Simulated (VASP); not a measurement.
# A VASP study of BaPbO3 (rev-vdW-DF2): structure first, properties next, part 4 of 5

How well does rev-vdW-DF2 reproduce what experiment finds for BaPbO3? The cell is relaxed first, and properties follow on it. The start is a cell from a database of measured crystal structures.

VASP 6.6.1; rev-vdW-DF2; plane waves and PAW (Ba_sv, Pb_d, O).

So far, gap on the k-mesh (eV): step 2 (full relaxation (rev-vdW-DF2)) 0.216; step 3 (second relaxation) 0.214; step 4 (density, ELF and potential (rev-vdW-DF2)) 0.214; step 6 (total and projected DOS (rev-vdW-DF2)) 0.214. The relaxed cell has a, b, c = 6.083, 8.604, 6.183 Å (conventional setting).

The database entry behind the starting cell measured cold, at 4 K, so it need not match the best structure at ambient conditions.

### 7. Field gradients at the nuclei (rev-vdW-DF2)

Field gradients probe how far the charge around each nucleus departs from cubic symmetry; LASPH keeps the non-spherical terms inside the spheres.

Input file INCAR:

```
SYSTEM = BaPbO3
PREC = Accurate
ENCUT = 520
EDIFF = 1E-07
NELM = 100
ISMEAR = 0
SIGMA = 0.05
LREAL = .FALSE.
ALGO = Normal
GGA = MK
AGGAC = 0
LUSE_VDW = .TRUE.
PARAM1 = 0.1234
PARAM2 = 0.711357
ZAB_VDW = -1.8867
LASPH = .TRUE.
NBANDS = 52
LORBIT = 11
LWAVE = .FALSE.
LCHARG = .FALSE.
KPAR = 8
LEFG = .TRUE.
```

Input file POSCAR:

```
BaPbO3
1.0
   -3.0414470948      4.3017651882      3.0916104475
    3.0414470948     -4.3017651882      3.0916104475
    3.0414470948      4.3017651882     -3.0916104475
Ba Pb O
2 2 6
Direct
    0.2444722593      0.9944722593      0.2500000000
    0.7555277407      0.0055277407      0.7500000000
    0.5000000000      0.5000000000      0.0000000000
    0.0000000000      0.5000000000      0.5000000000
    0.2103536657      0.5000000000      0.2103536657
    0.7896463343      0.0000000000      0.2896463343
    0.7896463343      0.5000000000      0.7896463343
    0.2103536657      0.0000000000      0.7103536657
    0.6804673341      0.4304673341      0.2500000000
    0.3195326659      0.5695326659      0.7500000000
```

Input file KPOINTS:

```
Automatic mesh
0
Gamma
5 5 5
0 0 0
```

The projector-augmented-wave data sets are Ba_sv, Pb_d and O (PBE family, release 64).

Started as:

```bash
$ mpirun -np 8 vasp_std
```

What it wrote:

```text
[... set-up lines as in an earlier step ...]
 entering main loop
       N       E                     dE             d eps       ncg     rms          rms(c)
DAV:   1     0.107484997406E+04    0.10748E+04   -0.40413E+04  2808   0.176E+03
DAV:   2     0.116767228282E+03   -0.95808E+03   -0.90241E+03  3108   0.478E+02
DAV:   3    -0.402486932139E+02   -0.15702E+03   -0.15344E+03  3444   0.211E+02
DAV:   4    -0.500080868093E+02   -0.97594E+01   -0.96887E+01  4144   0.530E+01
DAV:   5    -0.502912119759E+02   -0.28313E+00   -0.28271E+00  4200   0.787E+00    0.183E+01
DAV:   6    -0.409584658016E+02    0.93327E+01   -0.48808E+01  3976   0.510E+01    0.825E+00
DAV:   7    -0.408782343670E+02    0.80231E-01   -0.38848E+00  3344   0.103E+01    0.405E+00
DAV:   8    -0.408261794010E+02    0.52055E-01   -0.76494E-01  4476   0.511E+00    0.113E+00
DAV:   9    -0.408016285154E+02    0.24551E-01   -0.12595E-01  4288   0.302E+00    0.293E-01
DAV:  10    -0.408035120373E+02   -0.18835E-02   -0.14179E-02  3424   0.537E-01    0.164E-01
DAV:  11    -0.408042317127E+02   -0.71968E-03   -0.15634E-03  4200   0.394E-01    0.508E-02
DAV:  12    -0.408042078600E+02    0.23853E-04   -0.37593E-04  4476   0.177E-01    0.159E-02
DAV:  13    -0.408042149616E+02   -0.71016E-05   -0.44656E-05  4288   0.455E-02    0.938E-03
DAV:  14    -0.408042146127E+02    0.34891E-06   -0.64014E-06  3660   0.150E-02    0.284E-03
DAV:  15    -0.408042147300E+02   -0.11734E-06   -0.10455E-06  3728   0.535E-03    0.178E-03
DAV:  16    -0.408042145670E+02    0.16307E-06   -0.69635E-08  2196   0.240E-03    0.103E-03
DAV:  17    -0.408042144580E+02    0.10895E-06   -0.95550E-08  2128   0.287E-03    0.188E-04
DAV:  18    -0.408042144750E+02   -0.16998E-07   -0.48800E-08  1972   0.157E-03
ion   1
     0.0000000    -0.0000000     0.0000000     0.5889686     0.0000000     0.1684021
     0.0000600    -0.0000000     0.0000000     0.5889686     0.0000000     0.1684021
     0.0000826    -0.0000000     0.0000000     0.5889686     0.0000000     0.1684021
     0.0001137    -0.0000000     0.0000000     0.5889686     0.0000000     0.1684021
     0.0001566    -0.0000000     0.0000000     0.5889686     0.0000000     0.1684021

     0.0000000    -0.0000000     0.0000000    46.3534743     0.0000000    18.0514624
     0.0000600    -0.0000000     0.0000000    46.3412484     0.0000000    18.0461657
     0.0000826    -0.0000000     0.0000000    46.3350025     0.0000000    18.0434317
     0.0001137    -0.0000000     0.0000000    46.3252196     0.0000000    18.0391317
     0.0001566    -0.0000000     0.0000000    46.3099645     0.0000000    18.0323976

ion   2
     0.0000000    -0.0000000     0.0000000     0.5889686     0.0000000     0.1684021
     0.0000600    -0.0000000     0.0000000     0.5889686     0.0000000     0.1684021
     0.0000826    -0.0000000     0.0000000     0.5889686     0.0000000     0.1684021
     0.0001137    -0.0000000     0.0000000     0.5889686     0.0000000     0.1684021
     0.0001566    -0.0000000     0.0000000     0.5889686     0.0000000     0.1684021

     0.0000000    -0.0000000     0.0000000    46.3534743     0.0000000    18.0514624
     0.0000600    -0.0000000     0.0000000    46.3412484     0.0000000    18.0461657
     0.0000826    -0.0000000     0.0000000    46.3350025     0.0000000    18.0434317
     0.0001137    -0.0000000     0.0000000    46.3252196     0.0000000    18.0391317
     0.0001566    -0.0000000     0.0000000    46.3099645     0.0000000    18.0323976

ion   3
     0.0000000     0.0000000     0.0047919     0.0035841     0.0000000     0.0547369
     0.0000688     0.0000000     0.0047919     0.0035841     0.0000000     0.0547369
     0.0000947     0.0000000     0.0047919     0.0035841     0.0000000     0.0547369
     0.0001304     0.0000000     0.0047919     0.0035841     0.0000000     0.0547369
     0.0001796     0.0000000     0.0047919     0.0035841     0.0000000     0.0547369

     0.0000000     0.0000000     8.8639515     9.6817079     0.0000000    -9.3575558
     0.0000688     0.0000000     8.8494616     9.6660367     0.0000000    -9.3384907
     0.0000947     0.0000000     8.8426093     9.6585805     0.0000000    -9.3293353
     0.0001304     0.0000000     8.8321995     9.6472255     0.0000000    -9.3153410
     0.0001796     0.0000000     8.8164546     9.6300095     0.0000000    -9.2940463

ion   4
     0.0000000     0.0000000    -0.0047919     0.0035841     0.0000000     0.0547369
     0.0000688     0.0000000    -0.0047919     0.0035841     0.0000000     0.0547369
     0.0000947     0.0000000    -0.0047919     0.0035841     0.0000000     0.0547369
     0.0001304     0.0000000    -0.0047919     0.0035841     0.0000000     0.0547369
     0.0001796     0.0000000    -0.0047919     0.0035841     0.0000000     0.0547369

     0.0000000     0.0000000    -8.8639515     9.6817079     0.0000000    -9.3575558
     0.0000688     0.0000000    -8.8494616     9.6660367     0.0000000    -9.3384907
     0.0000947     0.0000000    -8.8426093     9.6585805     0.0000000    -9.3293353
     0.0001304     0.0000000    -8.8321995     9.6472255     0.0000000    -9.3153410
     0.0001796     0.0000000    -8.8164546     9.6300095     0.0000000    -9.2940463

ion   5
     0.0000000    -0.0000000    -0.0000000    -9.2474959    31.0262257   -11.9193915
     0.0000293    -0.0000000    -0.0000000    -9.2474958    31.0262254   -11.9193914
     0.0000403    -0.0000000    -0.0000000    -9.2474958    31.0262252   -11.9193913
     0.0000555    -0.0000000    -0.0000000    -9.2474957    31.0262249   -11.9193911
     0.0000765    -0.0000000    -0.0000000    -9.2474954    31.0262241   -11.9193909

     0.0000000    -0.0000000    -0.0000000   -27.3295074    90.9428254   -35.3061914
     0.0000293    -0.0000000    -0.0000000   -27.3295006    90.9428027   -35.3061825
     0.0000403    -0.0000000    -0.0000000   -27.3294960    90.9427875   -35.3061766
     0.0000555    -0.0000000    -0.0000000   -27.3294882    90.9427616   -35.3061665
     0.0000765    -0.0000000    -0.0000000   -27.3294751    90.9427181   -35.3061495

ion   6
     0.0000000     0.0000000     0.0000000    -9.2474959   -31.0262257   -11.9193915
     0.0000293     0.0000000     0.0000000    -9.2474958   -31.0262254   -11.9193914
     0.0000403     0.0000000     0.0000000    -9.2474958   -31.0262252   -11.9193913
     0.0000555     0.0000000     0.0000000    -9.2474957   -31.0262249   -11.9193911
     0.0000765     0.0000000     0.0000000    -9.2474954   -31.0262241   -11.9193909

     0.0000000     0.0000000     0.0000000   -27.3295074   -90.9428254   -35.3061914
     0.0000293     0.0000000     0.0000000   -27.3295006   -90.9428027   -35.3061825
     0.0000403     0.0000000     0.0000000   -27.3294960   -90.9427875   -35.3061766
     0.0000555     0.0000000     0.0000000   -27.3294882   -90.9427616   -35.3061665
     0.0000765     0.0000000     0.0000000   -27.3294751   -90.9427181   -35.3061495

ion   7
     0.0000000    -0.0000000    -0.0000000    -9.2474959    31.0262257   -11.9193915
     0.0000293    -0.0000000    -0.0000000    -9.2474958    31.0262254   -11.9193914
     0.0000403    -0.0000000    -0.0000000    -9.2474958    31.0262252   -11.9193913
     0.0000555    -0.0000000    -0.0000000    -9.2474957    31.0262249   -11.9193911
     0.0000765    -0.0000000    -0.0000000    -9.2474954    31.0262241   -11.9193909

     0.0000000    -0.0000000    -0.0000000   -27.3295074    90.9428254   -35.3061914
     0.0000293    -0.0000000    -0.0000000   -27.3295006    90.9428027   -35.3061825
     0.0000403    -0.0000000    -0.0000000   -27.3294960    90.9427875   -35.3061766
     0.0000555    -0.0000000    -0.0000000   -27.3294882    90.9427616   -35.3061665
     0.0000765    -0.0000000    -0.0000000   -27.3294751    90.9427181   -35.3061495

ion   8
     0.0000000     0.0000000     0.0000000    -9.2474959   -31.0262257   -11.9193915
     0.0000293     0.0000000     0.0000000    -9.2474958   -31.0262254   -11.9193914
     0.0000403     0.0000000     0.0000000    -9.2474958   -31.0262252   -11.9193913
     0.0000555     0.0000000     0.0000000    -9.2474957   -31.0262249   -11.9193911
     0.0000765     0.0000000     0.0000000    -9.2474954   -31.0262241   -11.9193909

     0.0000000     0.0000000     0.0000000   -27.3295074   -90.9428254   -35.3061914
     0.0000293     0.0000000     0.0000000   -27.3295006   -90.9428027   -35.3061825
     0.0000403     0.0000000     0.0000000   -27.3294960   -90.9427875   -35.3061766
     0.0000555     0.0000000     0.0000000   -27.3294882   -90.9427616   -35.3061665
     0.0000765     0.0000000     0.0000000   -27.3294751   -90.9427181   -35.3061495

ion   9
     0.0000000     0.0000000     0.0000000    14.7345564    -0.0000000    30.3098455
     0.0000293     0.0000000     0.0000000    14.7345562    -0.0000000    30.3098453
     0.0000403     0.0000000     0.0000000    14.7345562    -0.0000000    30.3098451
     0.0000555     0.0000000     0.0000000    14.7345560    -0.0000000    30.3098447
     0.0000765     0.0000000     0.0000000    14.7345556    -0.0000000    30.3098440

     0.0000000     0.0000000     0.0000000    43.5296549    -0.0000000    89.0488459
     0.0000293     0.0000000     0.0000000    43.5296440    -0.0000000    89.0488236
     0.0000403     0.0000000     0.0000000    43.5296367    -0.0000000    89.0488087
     0.0000555     0.0000000     0.0000000    43.5296243    -0.0000000    89.0487833
     0.0000765     0.0000000     0.0000000    43.5296034    -0.0000000    89.0487407

ion  10
     0.0000000     0.0000000     0.0000000    14.7345564    -0.0000000    30.3098455
     0.0000293     0.0000000     0.0000000    14.7345562    -0.0000000    30.3098453
     0.0000403     0.0000000     0.0000000    14.7345562    -0.0000000    30.3098451
     0.0000555     0.0000000     0.0000000    14.7345560    -0.0000000    30.3098447
     0.0000765     0.0000000     0.0000000    14.7345556    -0.0000000    30.3098440

     0.0000000     0.0000000     0.0000000    43.5296549    -0.0000000    89.0488459
     0.0000293     0.0000000     0.0000000    43.5296440    -0.0000000    89.0488236
     0.0000403     0.0000000     0.0000000    43.5296367    -0.0000000    89.0488087
     0.0000555     0.0000000     0.0000000    43.5296243    -0.0000000    89.0487833
     0.0000765     0.0000000     0.0000000    43.5296034    -0.0000000    89.0487407

   1 F= -.40804214E+02 E0= -.40804210E+02  d E =-.868664E-05
```

Run time: 3.9 min. Hardware: 8 MPI ranks of Intel Xeon Platinum 8488C (Sapphire Rapids), shared host; peak memory 7.9 GiB.

Parts of OUTCAR (step 7):

```text
   NELECT =      84.0000    total number of electrons

 E-fermi :   3.1072

 k-point     1 :       0.0000    0.0000    0.0000
  band No.  band energies     occupation
    ...
     38       2.6123      2.00000
     39       2.6818      2.00000
     40       2.7446      2.00000
     41       2.8069      2.00000
     42       2.9934      1.99871
     43       3.2074      0.00456
     44       7.7227      0.00000
     45       8.0733      0.00000
     46       8.1050      0.00000
     47       8.2158      0.00000
    ...

Total vdW correction in eV:     13.6157676

  Total       -0.0601909     -0.0146304     -0.0279964      0.0000000      0.0000000      0.0000000
  in kB       -0.5960326     -0.1448753     -0.2772303      0.0000000      0.0000000      0.0000000
  external PRESSURE =      -0.3393794 kB  Pullay stress =       0.0000000 kB

 POSITION                                       TOTAL-FORCE (eV/Angst)
 -----------------------------------------------------------------------------------
      3.04145     -2.15088      3.05743        -0.000000     -0.000000     -0.005479
      0.00000      6.45265      0.03418         0.000000      0.000000      0.005479
      0.00000      0.00000      3.09161        -0.000000      0.000000      0.000000
      3.04145      0.00000      0.00000        -0.000000      0.000000      0.000000
      1.52072     -0.34110      1.54581        -0.000000     -0.001167      0.000000
     -1.52072      4.64286      1.54581        -0.000000      0.001167      0.000000
      1.52072      4.64286      1.54581        -0.000000      0.001167      0.000000
      1.52072      3.96067     -1.54581        -0.000000     -0.001167      0.000000
     -0.00000      2.15088      2.66167        -0.000000      0.000000      0.001173
      3.04145      2.15088      0.42994         0.000000      0.000000     -0.001173
 -----------------------------------------------------------------------------------
    total drift:                               -0.000000     -0.000000      0.000000

  FREE ENERGIE OF THE ION-ELECTRON SYSTEM (eV)
  ---------------------------------------------------
  free  energy   TOTEN  =       -40.8042144750 eV

  energy  without entropy=      -40.8042057884  energy(sigma->0) =      -40.80421013

Total vdW correction in eV:     13.6157579

 Electric field gradients after diagonalization (V/A^2)
 (convention: |V_zz| > |V_xx| > |V_yy|)
----------------------------------------------------------------------
 ion       V_xx      V_yy      V_zz     asymmetry (V_yy - V_xx)/ V_zz
----------------------------------------------------------------------
   1      48.759     9.290   -58.049       0.680
   2      48.759     9.290   -58.049       0.680
   3      16.423     2.313   -18.735       0.753
   4      16.423     2.312   -18.734       0.753
   5     -72.485   -56.949   129.434       0.120
   6     -72.489   -56.949   129.439       0.120
   7     -72.485   -56.949   129.434       0.120
   8     -72.489   -56.949   129.439       0.120
   9     -71.069   -55.603   126.672       0.122
  10     -71.069   -55.603   126.672       0.122
----------------------------------------------------------------------

[... 10 parts as in an earlier step ...]

[... 7 further parts left out ...]
```

This step gave:

- SCF cycles: 18
- bands: 52
- irreducible k-points: 27
- Fermi energy: 3.107 eV
- pressure: -0.03394 GPa
- gap on the k-mesh: 0.2140 eV
- least direct gap on the k-mesh: 0.2140 eV

Electric field gradients, by row:

```tsv
atom	Vxx (V/Å²)	Vyy (V/Å²)	Vzz (V/Å²)	asymmetry
Ba1	48.76	9.29	-58.05	0.68
Ba2	48.76	9.29	-58.05	0.68
Pb3	16.42	2.313	-18.73	0.753
Pb4	16.42	2.312	-18.73	0.753
O5	-72.48	-56.95	129.4	0.12
O6	-72.49	-56.95	129.4	0.12
O7	-72.48	-56.95	129.4	0.12
O8	-72.49	-56.95	129.4	0.12
O9	-71.07	-55.6	126.7	0.122
O10	-71.07	-55.6	126.7	0.122
```

The largest gradient, 129.44 V/Å², sits on O6 and like sites; times the quadrupole moment of a nucleus that has one, it gives the coupling that NMR and NQR see.

(Continued in part 5 of 5.)

[Lines on the potential files, build, host, timing and source positions are cut from VASP's logs without a mark.]

[Logs are printed without paths, hosts, clocks, repeated set-up lines and the standing remarks that a program may print on its own settings, such as how far it seeks lower states.]

[Hosts, paths, dates, database ids (printed as entryN), source tags and the programs' standing remarks are cut or masked in the printed files.]

[A measured line is paired with the nearest computed mode of its activity, which favours agreement.]

[In band tables of VASP the shares of atoms and orbitals are scaled to a sum of 1 inside the atoms' spheres.]
